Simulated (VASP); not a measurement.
# Ca5Mg (P3m1) in VASP: a series of runs, part 2 of 2

VASP 6.6.1.

## 3. Single point, PBEsol (strained and its atoms moved)

File INCAR:

```
PREC = Accurate ; ENCUT = 520
EDIFF = 1E-6 ; ISMEAR = 0
SIGMA = 0.1 ; LREAL = F
LASPH = T ; NELM = 80
ALGO = Fast ; ISIF = 2
LWAVE = F ; LCHARG = F
GGA = PS ; NBANDS = 35
```

File KPOINTS:

```
Automatic mesh
0
Gamma
  12 12 2
```

File POSCAR:

```
Ca5Mg
1.0
    3.7493986124      0.0000000000      0.0000000000
   -1.8746993062      3.2470744473      0.0000000000
    0.0000000000      0.0000000000     19.4423075443
Ca Mg
5 1
Direct
    0.6666666700      0.3333333300      0.8515458707
    0.0000000000      0.0000000000      0.6721537836
    0.6666666700      0.3333333300      0.5049777343
    0.0000000000      0.0000000000      0.3333368749
    0.6666666700      0.3333333300      0.1442925201
    0.0000000000      0.0000000000     -0.0063067837
```

Potentials or basis: VASP PAW PBE potentials, release 64 (Ca_sv, Mg).

On the command line:

```bash
$ cat potpaw_PBE.64/Ca_sv/POTCAR potpaw_PBE.64/Mg/POTCAR > POTCAR
$ mpirun -np 1 vasp_std > vasp.out
```

OUTCAR:

```text
PREC = Accurate
   ENCUT = 520
   EDIFF = 1E-6
   ISMEAR = 0
   LREAL = F
   LASPH = T
   NELM = 80
   ISIF = 2
   GGA = PS

 ion  position               nearest neighbor table
   1  0.667  0.333  0.852-
   2  0.000  0.000  0.672-
   3  0.667  0.333  0.505-
   4  0.000  0.000  0.333-
   5  0.667  0.333  0.144-
   6  0.000  0.000  0.994-

  LATTYP: Found a hexagonal cell.
 ALAT       =     3.7493986124
 C/A-ratio  =     5.1854469354

  Lattice vectors:

 A1 = (   3.7493986124,   0.0000000000,   0.0000000000)
 A2 = (  -1.8746993062,   3.2470744473,   0.0000000000)
 A3 = (   0.0000000000,   0.0000000000,  19.4423075443)

Analysis of symmetry for initial positions (statically):
=====================================================================
 Subroutine PRICEL returns:
 Original cell was already a primitive cell.

 Routine SETGRP: Setting up the symmetry group for a
 hexagonal supercell.

 Subroutine GETGRP returns: Found  6 space group operations
 (whereof  6 operations were pure point group operations)
 out of a pool of 24 trial point group operations.

The static configuration has the point symmetry C_3v.

Analysis of symmetry for dynamics (positions and initial velocities):
=====================================================================
 Subroutine PRICEL returns:
 Original cell was already a primitive cell.

 Routine SETGRP: Setting up the symmetry group for a
 hexagonal supercell.

 Subroutine GETGRP returns: Found  6 space group operations
 (whereof  6 operations were pure point group operations)
 out of a pool of 24 trial point group operations.

The dynamic configuration has the point symmetry C_3v.

 Subroutine INISYM returns: Found  6 space group operations
 (whereof  6 operations are pure point group operations),
[... 118 lines left out ...]
   EFERMI =   0.00;   METHOD = LEGACY
   ISMEAR =     0;   SIGMA  =   0.10  broadening in eV -4-tet -1-fermi 0-gaus
   EFERMI_NEDOS =   21; number of points for ismear=-14 and -15
   IALGO  =     68    algorithm
   IMIX   =      4    mixing-type and parameters
     AMIX     =   0.40;   BMIX     =  1.00
     AMIX_MAG =   1.60;   BMIX_MAG =  1.00
  volume/ion in A,a.u.               =      39.45       266.22
  Fermi-wavevector in a.u.,A,eV,Ry     =   0.987814  1.866699 13.276258  0.975777
  Thomas-Fermi vector in A             =   2.119296
   LORBIT       =      0    0 simple, 1 ext, 2 COOP (PROOUT), +10 PAW based schemes
   GGA     = PS    functional components
   LHFCALC =     F    Hartree Fock is set to
   AEXX    =    0.0000 exact exchange contribution
   IVDW    =     0    specifies the selected vdW correction
   LEPSILON=     F    determine dielectric tensor
   LRPA    =     F    only Hartree local field effects (RPA)
 non-spin polarized calculation
 RMM-DIIS sequential band-by-band and
 Gauss-broadening in eV      SIGMA  =   0.10
  energy-cutoff  :      520.00
  volume of cell :      236.70
 maximum number of plane-waves:      6405
 NGX is ok and might be reduce to    28
   NGX = 13   NGY = 13   NGZ = 73

 number of electron      51.9999999 magnetization

 Free energy of the ion-electron system (eV)
  ---------------------------------------------------
  ext. energy  EPLUGINS =         0.00000000
  ---------------------------------------------------
  free energy    TOTEN  =       -12.07413979 eV

  energy without entropy =      -12.04097901  energy(sigma->0) =      -12.05755940

 E-fermi :   1.9222     XC(G=0):  -7.8475

 val. band max:        1.9216037197   @ k =   0.3333   0.3333   0.5000
 cond. band min:       1.9299975437   @ k =   0.3333   0.3333   0.5000
 fundamental gap:      0.0083938241
 Fermi energy:         1.9221763758

 k-point     1 :       0.0000    0.0000    0.0000
  band No.  band energies     occupation
      1     -39.9910      2.00000
      2     -39.9415      2.00000
      3     -39.8986      2.00000
      4     -39.8382      2.00000
      5     -39.8004      2.00000
      6     -21.0530      2.00000
[... 901 lines left out ...]
     34       3.3930      0.00000
     35       3.5022      0.00000

 [... further k-points ...]
[... 5 lines left out ...]
  --------------------------------------------------------------------------------------
  -------------------------------------------------------------------------------------
  Total        0.4513868      0.4513868     -3.8773694     -0.0000000     -0.0000000      0.0000000
  in kB        3.0553276      3.0553276    -26.2449709     -0.0000000     -0.0000000      0.0000000
  external PRESSURE =      -6.7114386 kB  Pullay stress =       0.0000000 kB

 VOLUME and BASIS-vectors are now :
 -----------------------------------------------------------------------------
  energy-cutoff  :      520.00
  volume of cell :      236.70
      direct lattice vectors                 reciprocal lattice vectors
     3.749398612  0.000000000  0.000000000     0.266709439  0.153984766  0.000000000
    -1.874699306  3.247074447  0.000000000     0.000000000  0.307969533  0.000000000
     0.000000000  0.000000000 19.442307544     0.000000000  0.000000000  0.051434224

 POSITION                                       TOTAL-FORCE (eV/Angst)
 -----------------------------------------------------------------------------------
      1.87470      1.08236     16.55602         0.000000      0.000000     -0.122172
      0.00000      0.00000     13.06822        -0.000000      0.000000      0.144636
      1.87470      1.08236      9.81793         0.000000     -0.000000     -0.076438
      0.00000      0.00000      6.48084        -0.000000      0.000000     -0.156785
      1.87470      1.08236      2.80538        -0.000000     -0.000000      0.057664
      0.00000      0.00000     19.31969        -0.000000      0.000000      0.153095
 -----------------------------------------------------------------------------------
    total drift:                               -0.000052      0.000030      0.000481

  FREE ENERGIE OF THE ION-ELECTRON SYSTEM (eV)
  ---------------------------------------------------
  free  energy   TOTEN  =       -12.0741397899 eV

  energy  without entropy=      -12.0409790071  energy(sigma->0) =      -12.05755940
```

OSZICAR:

```text
N       E                     dE             d eps       ncg     rms          rms(c)
DAV:   1     0.498199238815E+03    0.49820E+03   -0.25049E+04  2764   0.133E+03
DAV:   2     0.219222330270E+02   -0.47628E+03   -0.46975E+03  2720   0.404E+02
DAV:   3    -0.792245156513E+01   -0.29845E+02   -0.29125E+02  4357   0.727E+01
[... 12 lines left out ...]
RMM:  16    -0.120741312271E+02   -0.82169E-05   -0.64205E-05  4226   0.216E-02    0.531E-03
RMM:  17    -0.120741361427E+02   -0.49157E-05   -0.34628E-05  3848   0.163E-02    0.131E-03
RMM:  18    -0.120741372988E+02   -0.11560E-05   -0.19245E-05  3453   0.115E-02    0.263E-03
RMM:  19    -0.120741389883E+02   -0.16895E-05   -0.10921E-05  3095   0.881E-03    0.538E-04
RMM:  20    -0.120741397899E+02   -0.80155E-06   -0.59125E-06  2817   0.665E-03
   1 F= -.12074140E+02 E0= -.12057559E+02  d E =-.331608E-01
```

stdout:

```text
POSCAR found type information on POSCAR CaMg
 POSCAR found :  2 types and       6 ions
 scaLAPACK will be used
 -----------------------------------------------------------------------------
|                                                                             |
|                                                                             |
|     You enforced a specific xc type in the INCAR file but a different       |
|     I HOPE YOU KNOW WHAT YOU ARE DOING!                                     |
|                                                                             |
 -----------------------------------------------------------------------------

 LDA part: xc-table for (Slater+PW92), standard interpolation
 POSCAR, INCAR and KPOINTS ok, starting setup
 FFT: planning ... GRIDC
 FFT: planning ... GRID_SOFT
 FFT: planning ... GRID
 WAVECAR not read
 entering main loop
WARNING in EDDRMM: call to ZHEGV failed, returncode =   8  4     17
WARNING in EDDRMM: call to ZHEGV failed, returncode =   6  3     16
```

It took 18 min on 1 thread of Intel Xeon 8259CL, shared host; peak memory 0.5 GiB.

Results:

| Property | Result |
| --- | --- |
| Free energy | -12.0741 eV |
| Pressure | -0.7 GPa |
| Largest force | 0.157 eV/Å |
| Band gap on the k mesh | zero (bands 26 and 27 overlap by 0.77 eV) |

Forces on the atoms (eV/Å):
```
Ca   0.000  0.000 -0.122
Ca   0.000  0.000  0.145
Ca   0.000  0.000 -0.076
Ca   0.000  0.000 -0.157
Ca   0.000  0.000  0.058
Mg   0.000  0.000  0.153
```

Caveat: the cell differs from its parent crystal (strained and its atoms moved); the PAW data sets were made with another functional, which shifts forces and pressure a little.

## 4. Single point, PBEsol (strained and its atoms moved)

File INCAR:

```
PREC     = Accurate       # precision mode
ENCUT    = 520            # plane-wave cutoff, eV
EDIFF    = 1E-6           # SCF threshold, eV
ISMEAR   = 0              # smearing method
SIGMA    = 0.1            # smearing width, eV
LREAL    = False          # projectors in reciprocal space
LASPH    = True           # aspherical terms in the spheres
NELM     = 60             # most SCF steps
ALGO     = Fast           # electronic algorithm
ISIF     = 2              # what is computed and relaxed
LWAVE    = False          # write WAVECAR
LCHARG   = False          # write CHGCAR
GGA      = PS             # functional
NBANDS   = 35             # bands
```

File KPOINTS:

```
regular mesh
0
Gamma
  12 12 2
```

File POSCAR:

```
Ca5Mg
1.0
    4.0598187816      0.0000000000      0.0000000000
   -2.0299093908      3.5159061997      0.0000000000
    0.0000000000      0.0000000000     18.9800140272
Ca Mg
5 1
Direct
    0.6666666700      0.3333333300      0.8267211007
    0.0000000000      0.0000000000      0.6854748647
    0.6666666700      0.3333333300      0.5083121215
    0.0000000000      0.0000000000      0.3201222378
    0.6666666700      0.3333333300      0.1613889733
    0.0000000000      0.0000000000     -0.0020192980
```

On the command line:

```bash
$ cat potpaw_PBE.64/Ca_sv/POTCAR potpaw_PBE.64/Mg/POTCAR > POTCAR
$ mpirun -np 1 vasp_std > vasp.out
```

It took 6.9 min on 1 thread of Intel Xeon 6975P-C (Granite Rapids), shared host; peak memory 0.55 GiB.

Results (log left out):

```
Free energy            : -11.5106 eV
Pressure               : -2.1 GPa
Largest force          : 0.973 eV/Å
Band gap on the k mesh : zero (bands 26 and 27 overlap by 0.38 eV)
```

Forces on the atoms (eV/Å):
```
Ca   0.000  0.000  0.973
Ca   0.000  0.000 -0.762
Ca   0.000  0.000 -0.096
Ca   0.000  0.000  0.340
Ca   0.000  0.000 -0.445
Mg   0.000  0.000 -0.009
```

Stress tensor (GPa, compression positive):
```
-2.33  0.00  0.00
 0.00 -2.33  0.00
 0.00  0.00 -1.51
```

Levels at points of the mesh, in eV from the Fermi level:
| k point | band 24 | band 25 | band 26 | band 27 | band 28 | band 29 |
| --- | --- | --- | --- | --- | --- | --- |
| (0.00, 0.00, 0.00) | -2.43 | -2.13 | -0.85 | -0.16 | 0.71 | 1.26 |
| (0.50, 0.00, 0.00) | -0.87 | -0.68 | -0.62 | -0.08 | 0.11 | 0.16 |
| (0.00, 0.00, 0.50) | -2.92 | -1.49 | -1.40 | 0.26 | 0.40 | 1.35 |
| (0.50, 0.00, 0.50) | -0.77 | -0.69 | -0.58 | -0.15 | -0.01 | 0.23 |

Caveat: the cell differs from its parent crystal (strained and its atoms moved); the PAW data sets were made with another functional, which shifts forces and pressure a little.

## 5. Summary

```csv
cell,k mesh,gap on the mesh (eV),pressure (GPa),largest force (eV/Å)
"a = 4.020, b = 4.020, c = 19.345 Å, angles 90.0, 90.0, 120.0°, 6 atoms, atomic positions A",9 × 9 × 2,none,-2.5,0.16
"a = 3.749, b = 3.749, c = 19.442 Å, angles 90.0, 90.0, 120.0°, 6 atoms, atomic positions B",12 × 12 × 2,none,-0.7,0.16
"a = 4.060, b = 4.060, c = 18.980 Å, angles 90.0, 90.0, 120.0°, 6 atoms, atomic positions C",12 × 12 × 2,none,-2.1,0.97
```

Alike in all rows: task single point; level PBEsol; potentials or basis VASP PAW PBE potentials, release 64 (Ca_sv, Mg); no spin polarisation; cutoff (eV) 520; smearing gaussian 0.1 eV.

Caveats: the PAW data sets were made with another functional, which shifts forces and pressure a little.

Total energies depend on the potentials used, so only differences within one code and one set of settings carry meaning.
